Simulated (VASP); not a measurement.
# GePd (Pnma) in VASP: notebook, part 2 of 2

VASP 6.6.1. The steps go on from the part before.

### Step 3. Single point, PBEsol (14.87 Å³/atom)

This run uses another cell than the first one, of 14.87 Å³/atom.

Input file INCAR:

```
ALGO = Normal
EDIFF = 1E-6
ENCUT = 520
GGA = PS
ISIF = 2
ISMEAR = 0
LASPH = True
LCHARG = False
LREAL = False
LWAVE = False
NBANDS = 58
NELM = 100
PREC = Accurate
SIGMA = 0.1
```

Input file KPOINTS:

```
k-points
0
Gamma
  6 10 6
```

Input file POSCAR:

```
GePd
1.0
    5.6580466868      0.0000000000      0.0000000000
    0.0000000000      3.4413826611      0.0000000000
    0.0000000000      0.0000000000      6.1091243010
Ge Pd
4 4
Direct
    0.8195273392      0.7500000000      0.5770339743
    0.1804726608      0.2500000000      0.4229660257
    0.6804726608      0.2500000000      0.0770339743
    0.3195273392      0.7500000000      0.9229660257
    0.9919973469      0.7500000000      0.1868546640
    0.0080026531      0.2500000000      0.8131453360
    0.5080026531      0.2500000000      0.6868546640
    0.4919973469      0.7500000000      0.3131453360
```

Potentials or basis: VASP PAW PBE potentials, release 64 (Ge_d, Pd).

Launch:

```sh
cat potpaw_PBE.64/Ge_d/POTCAR potpaw_PBE.64/Pd/POTCAR > POTCAR
mpirun -np 1 vasp_std > vasp.out
```

OUTCAR:

```text
EDIFF = 1E-6
   ENCUT = 520
   GGA = PS
   ISIF = 2
   ISMEAR = 0
   LASPH = True
   LREAL = False
   NELM = 100
   PREC = Accurate

 ion  position               nearest neighbor table
   1  0.820  0.750  0.577-   8 2.46   6 2.49   6 2.49   7 2.55   7 2.55   5 2.58   2 2.83   2 2.83

   2  0.180  0.250  0.423-   7 2.46   5 2.49   5 2.49   8 2.55   8 2.55   6 2.58   1 2.83   1 2.83

   3  0.680  0.250  0.077-   6 2.46   8 2.49   8 2.49   5 2.55   5 2.55   7 2.58   4 2.83   4 2.83

   4  0.320  0.750  0.923-   5 2.46   7 2.49   7 2.49   6 2.55   6 2.55   8 2.58   3 2.83   3 2.83

   5  0.992  0.750  0.187-   4 2.46   2 2.49   2 2.49   3 2.55   3 2.55   1 2.58   6 2.86   6 2.86
                             8 2.93   8 2.93
   6  0.008  0.250  0.813-   3 2.46   1 2.49   1 2.49   4 2.55   4 2.55   2 2.58   5 2.86   5 2.86
                             7 2.93   7 2.93
   7  0.508  0.250  0.687-   2 2.46   4 2.49   4 2.49   1 2.55   1 2.55   3 2.58   8 2.86   8 2.86
                             6 2.93   6 2.93
   8  0.492  0.750  0.313-   1 2.46   3 2.49   3 2.49   2 2.55   2 2.55   4 2.58   7 2.86   7 2.86
                             5 2.93   5 2.93

  LATTYP: Found a simple orthorhombic cell.
 ALAT       =     3.4413826611
 B/A-ratio  =     1.6441201819
 C/A-ratio  =     1.7751947117

  Lattice vectors:

 A1 = (   0.0000000000,  -3.4413826611,   0.0000000000)
 A2 = (   5.6580466868,   0.0000000000,   0.0000000000)
 A3 = (   0.0000000000,   0.0000000000,   6.1091243010)

Analysis of symmetry for initial positions (statically):
=====================================================================
 Subroutine PRICEL returns:
 Original cell was already a primitive cell.

 Routine SETGRP: Setting up the symmetry group for a
 simple orthorhombic supercell.

 Subroutine GETGRP returns: Found  8 space group operations
 (whereof  2 operations were pure point group operations)
 out of a pool of  8 trial point group operations.

The static configuration has the point symmetry S_2 .
 The point group associated with its full space group is D_2h.

Analysis of symmetry for dynamics (positions and initial velocities):
=====================================================================
 Subroutine PRICEL returns:
 Original cell was already a primitive cell.

 Routine SETGRP: Setting up the symmetry group for a
 simple orthorhombic supercell.

 Subroutine GETGRP returns: Found  8 space group operations
 (whereof  2 operations were pure point group operations)
 out of a pool of  8 trial point group operations.

The dynamic configuration has the point symmetry S_2 .
 The point group associated with its full space group is D_2h.

 Subroutine INISYM returns: Found  8 space group operations
 (whereof  2 operations are pure point group operations),
 and found     1 'primitive' translations

----------------------------------------------------------------------------------------

                                     Primitive cell

  volume of cell :     118.9538

  direct lattice vectors                    reciprocal lattice vectors
     5.658046687  0.000000000  0.000000000     0.176739439  0.000000000  0.000000000
     0.000000000  3.441382661  0.000000000     0.000000000  0.290580879  0.000000000
[... 53 lines left out ...]
            Coordinates               Weight
  0.000000  0.000000  0.000000      1.000000
  0.166667  0.000000  0.000000      2.000000
  0.333333  0.000000  0.000000      2.000000
  0.500000  0.000000  0.000000      1.000000
  0.000000  0.100000  0.000000      2.000000
  0.166667  0.100000  0.000000      4.000000
[... 16 lines left out ...]
  0.333333  0.500000  0.000000      2.000000
  0.500000  0.500000  0.000000      1.000000
 [... further k-points ...]
   k-points           NKPTS =     96   k-points in BZ     NKDIM =     96   number of bands    NBANDS=     58
   number of dos      NEDOS =    301   number of ions     NIONS =      8
   total plane-waves  NPLWV =  56448
   dimension x,y,z NGX =    42 NGY =   28 NGZ =   48
   dimension x,y,z NGXF=    84 NGYF=   56 NGZF=   96
   ions per type =               4   4
   NGX,Y,Z   is equivalent  to a cutoff of  12.34, 13.53, 13.06 a.u.
   NGXF,Y,Z  is equivalent  to a cutoff of  24.68, 27.05, 26.12 a.u.
 SYSTEM =  unknown system
   PREC   = accura    normal or accurate (medium, high low for compatibility)
   ISTART =      0    job   : 0-new  1-cont  2-samecut
   ICHARG =      2    charge: 1-file 2-atom 10-const
   ISPIN  =      1    spin polarized calculation?
   LNONCOLLINEAR =      F non collinear calculations
   LSORBIT =      F    spin-orbit coupling
   LASPH  =      T    aspherical Exc in radial PAW
   ENCUT  =  520.0 eV  38.22 Ry    6.18 a.u.  10.52  6.40 11.36*2*pi/ulx,y,z
   NELM   =    100;   NELMIN=  2; NELMDL= -5     # of ELM steps
   EDIFF  = 0.1E-05   stopping-criterion for ELM
   LREAL  =      F    real-space projection
   EDIFFG = 0.1E-04   stopping-criterion for IOM
   NSW    =      0    number of steps for IOM
   IBRION =     -1    ionic relax: 0-MD 1-quasi-New 2-CG
   NFREE  =      0    steps in history (QN), initial steepest desc. (CG)
   ISIF   =      2    stress and relaxation
   ISYM   =      2    0-nonsym 1-usesym 2-fastsym
   POTIM  = 0.5000    time-step for ionic-motion
   TEBEG  =    0.0;   TEEND  =   0.0 temperature during run
   PSTRESS=    0.0 pullay stress
   NELECT =      96.0000    total number of electrons
   NUPDOWN=      -1.0000    fix difference up-down
   EMIN   =  10.00;   EMAX   =-10.00  energy-range for DOS
   EFERMI =   0.00;   METHOD = LEGACY
   ISMEAR =     0;   SIGMA  =   0.10  broadening in eV -4-tet -1-fermi 0-gaus
   EFERMI_NEDOS =   21; number of points for ismear=-14 and -15
   IALGO  =     38    algorithm
   IMIX   =      4    mixing-type and parameters
     AMIX     =   0.40;   BMIX     =  1.00
     AMIX_MAG =   1.60;   BMIX_MAG =  1.00
  volume/ion in A,a.u.               =      14.87       100.34
  Fermi-wavevector in a.u.,A,eV,Ry     =   1.524190  2.880301 31.608442  2.323155
  Thomas-Fermi vector in A             =   2.632531
   LORBIT       =      0    0 simple, 1 ext, 2 COOP (PROOUT), +10 PAW based schemes
   GGA     = PS    functional components
   LHFCALC =     F    Hartree Fock is set to
   AEXX    =    0.0000 exact exchange contribution
   IVDW    =     0    specifies the selected vdW correction
   LEPSILON=     F    determine dielectric tensor
   LRPA    =     F    only Hartree local field effects (RPA)
 non-spin polarized calculation
 Gauss-broadening in eV      SIGMA  =   0.10
  energy-cutoff  :      520.00
  volume of cell :      118.95
 maximum number of plane-waves:      3224
   NGX = 21   NGY = 13   NGZ = 23

 number of electron      96.0000013 magnetization

 Free energy of the ion-electron system (eV)
  ---------------------------------------------------
  ext. energy  EPLUGINS =         0.00000000
  ---------------------------------------------------
  free energy    TOTEN  =       -47.42419611 eV

  energy without entropy =      -47.41612420  energy(sigma->0) =      -47.42016015

 E-fermi :  10.1198     XC(G=0): -12.9233

 val. band max:       10.0915045267   @ k =   0.0000   0.1000   0.3333
 cond. band min:      10.1403305332   @ k =   0.3333   0.3000   0.3333
 fundamental gap:      0.0488260066
 Fermi energy:        10.1198003447

 k-point     1 :       0.0000    0.0000    0.0000
  band No.  band energies     occupation
      1     -14.8829      2.00000
      2     -14.8790      2.00000
      3     -14.8631      2.00000
      4     -14.8561      2.00000
      5     -14.8304      2.00000
      6     -14.8214      2.00000
[... 1453 lines left out ...]
     57      16.9248      0.00000
     58      16.9248      0.00000

 [... further k-points ...]
[... 5 lines left out ...]
  --------------------------------------------------------------------------------------
  -------------------------------------------------------------------------------------
  Total        7.9579889      7.8745475      7.9115174      0.0000000      0.0000000      0.0000000
  in kB      107.1853569    106.0614931    106.5594364      0.0000000      0.0000000      0.0000000
  external PRESSURE =     106.6020955 kB  Pullay stress =       0.0000000 kB

 VOLUME and BASIS-vectors are now :
 -----------------------------------------------------------------------------
  energy-cutoff  :      520.00
  volume of cell :      118.95
      direct lattice vectors                 reciprocal lattice vectors
     5.658046687  0.000000000  0.000000000     0.176739439  0.000000000  0.000000000
     0.000000000  3.441382661  0.000000000     0.000000000  0.290580879  0.000000000
     0.000000000  0.000000000  6.109124301     0.000000000  0.000000000  0.163689581

 POSITION                                       TOTAL-FORCE (eV/Angst)
 -----------------------------------------------------------------------------------
      4.63692      2.58104      3.52517        -0.007462     -0.000000     -0.005527
      1.02112      0.86035      2.58395         0.007462     -0.000000      0.005527
      3.85015      0.86035      0.47061         0.007462      0.000000     -0.005527
      1.80790      2.58104      5.63851        -0.007462     -0.000000      0.005527
      5.61277      2.58104      1.14152        -0.006620      0.000000     -0.008480
      0.04528      0.86035      4.96761         0.006620      0.000000      0.008480
      2.87430      0.86035      4.19608         0.006620      0.000000     -0.008480
      2.78374      2.58104      1.91304        -0.006620      0.000000      0.008480
 -----------------------------------------------------------------------------------
    total drift:                                0.000000     -0.000000     -0.000000

  FREE ENERGIE OF THE ION-ELECTRON SYSTEM (eV)
  ---------------------------------------------------
  free  energy   TOTEN  =       -47.4241961083 eV

  energy  without entropy=      -47.4161241965  energy(sigma->0) =      -47.42016015
```

Run time: 17 min. Hardware: 1 thread of Intel Xeon 8259CL, shared host; peak memory 0.58 GiB.

Results:

* Free energy: -47.4242 eV
* Pressure: 10.7 GPa
* Largest force: 0.011 eV/Å
* Band gap on the k mesh: zero (bands 48 and 49 overlap by 1.86 eV)

Forces in eV/Å, atoms in the order of the input:
```
Ge  -0.007  0.000 -0.006
Ge   0.007  0.000  0.006
Ge   0.007  0.000 -0.006
Ge  -0.007  0.000  0.006
Pd  -0.007  0.000 -0.008
Pd   0.007  0.000  0.008
Pd   0.007  0.000 -0.008
Pd  -0.007  0.000  0.008
```

Caveat: the cell stands under pressure; the PAW data sets were made with another functional, which shifts forces and pressure a little.

The gap in the log of VASP goes by the Fermi energy; the results here count the filled bands.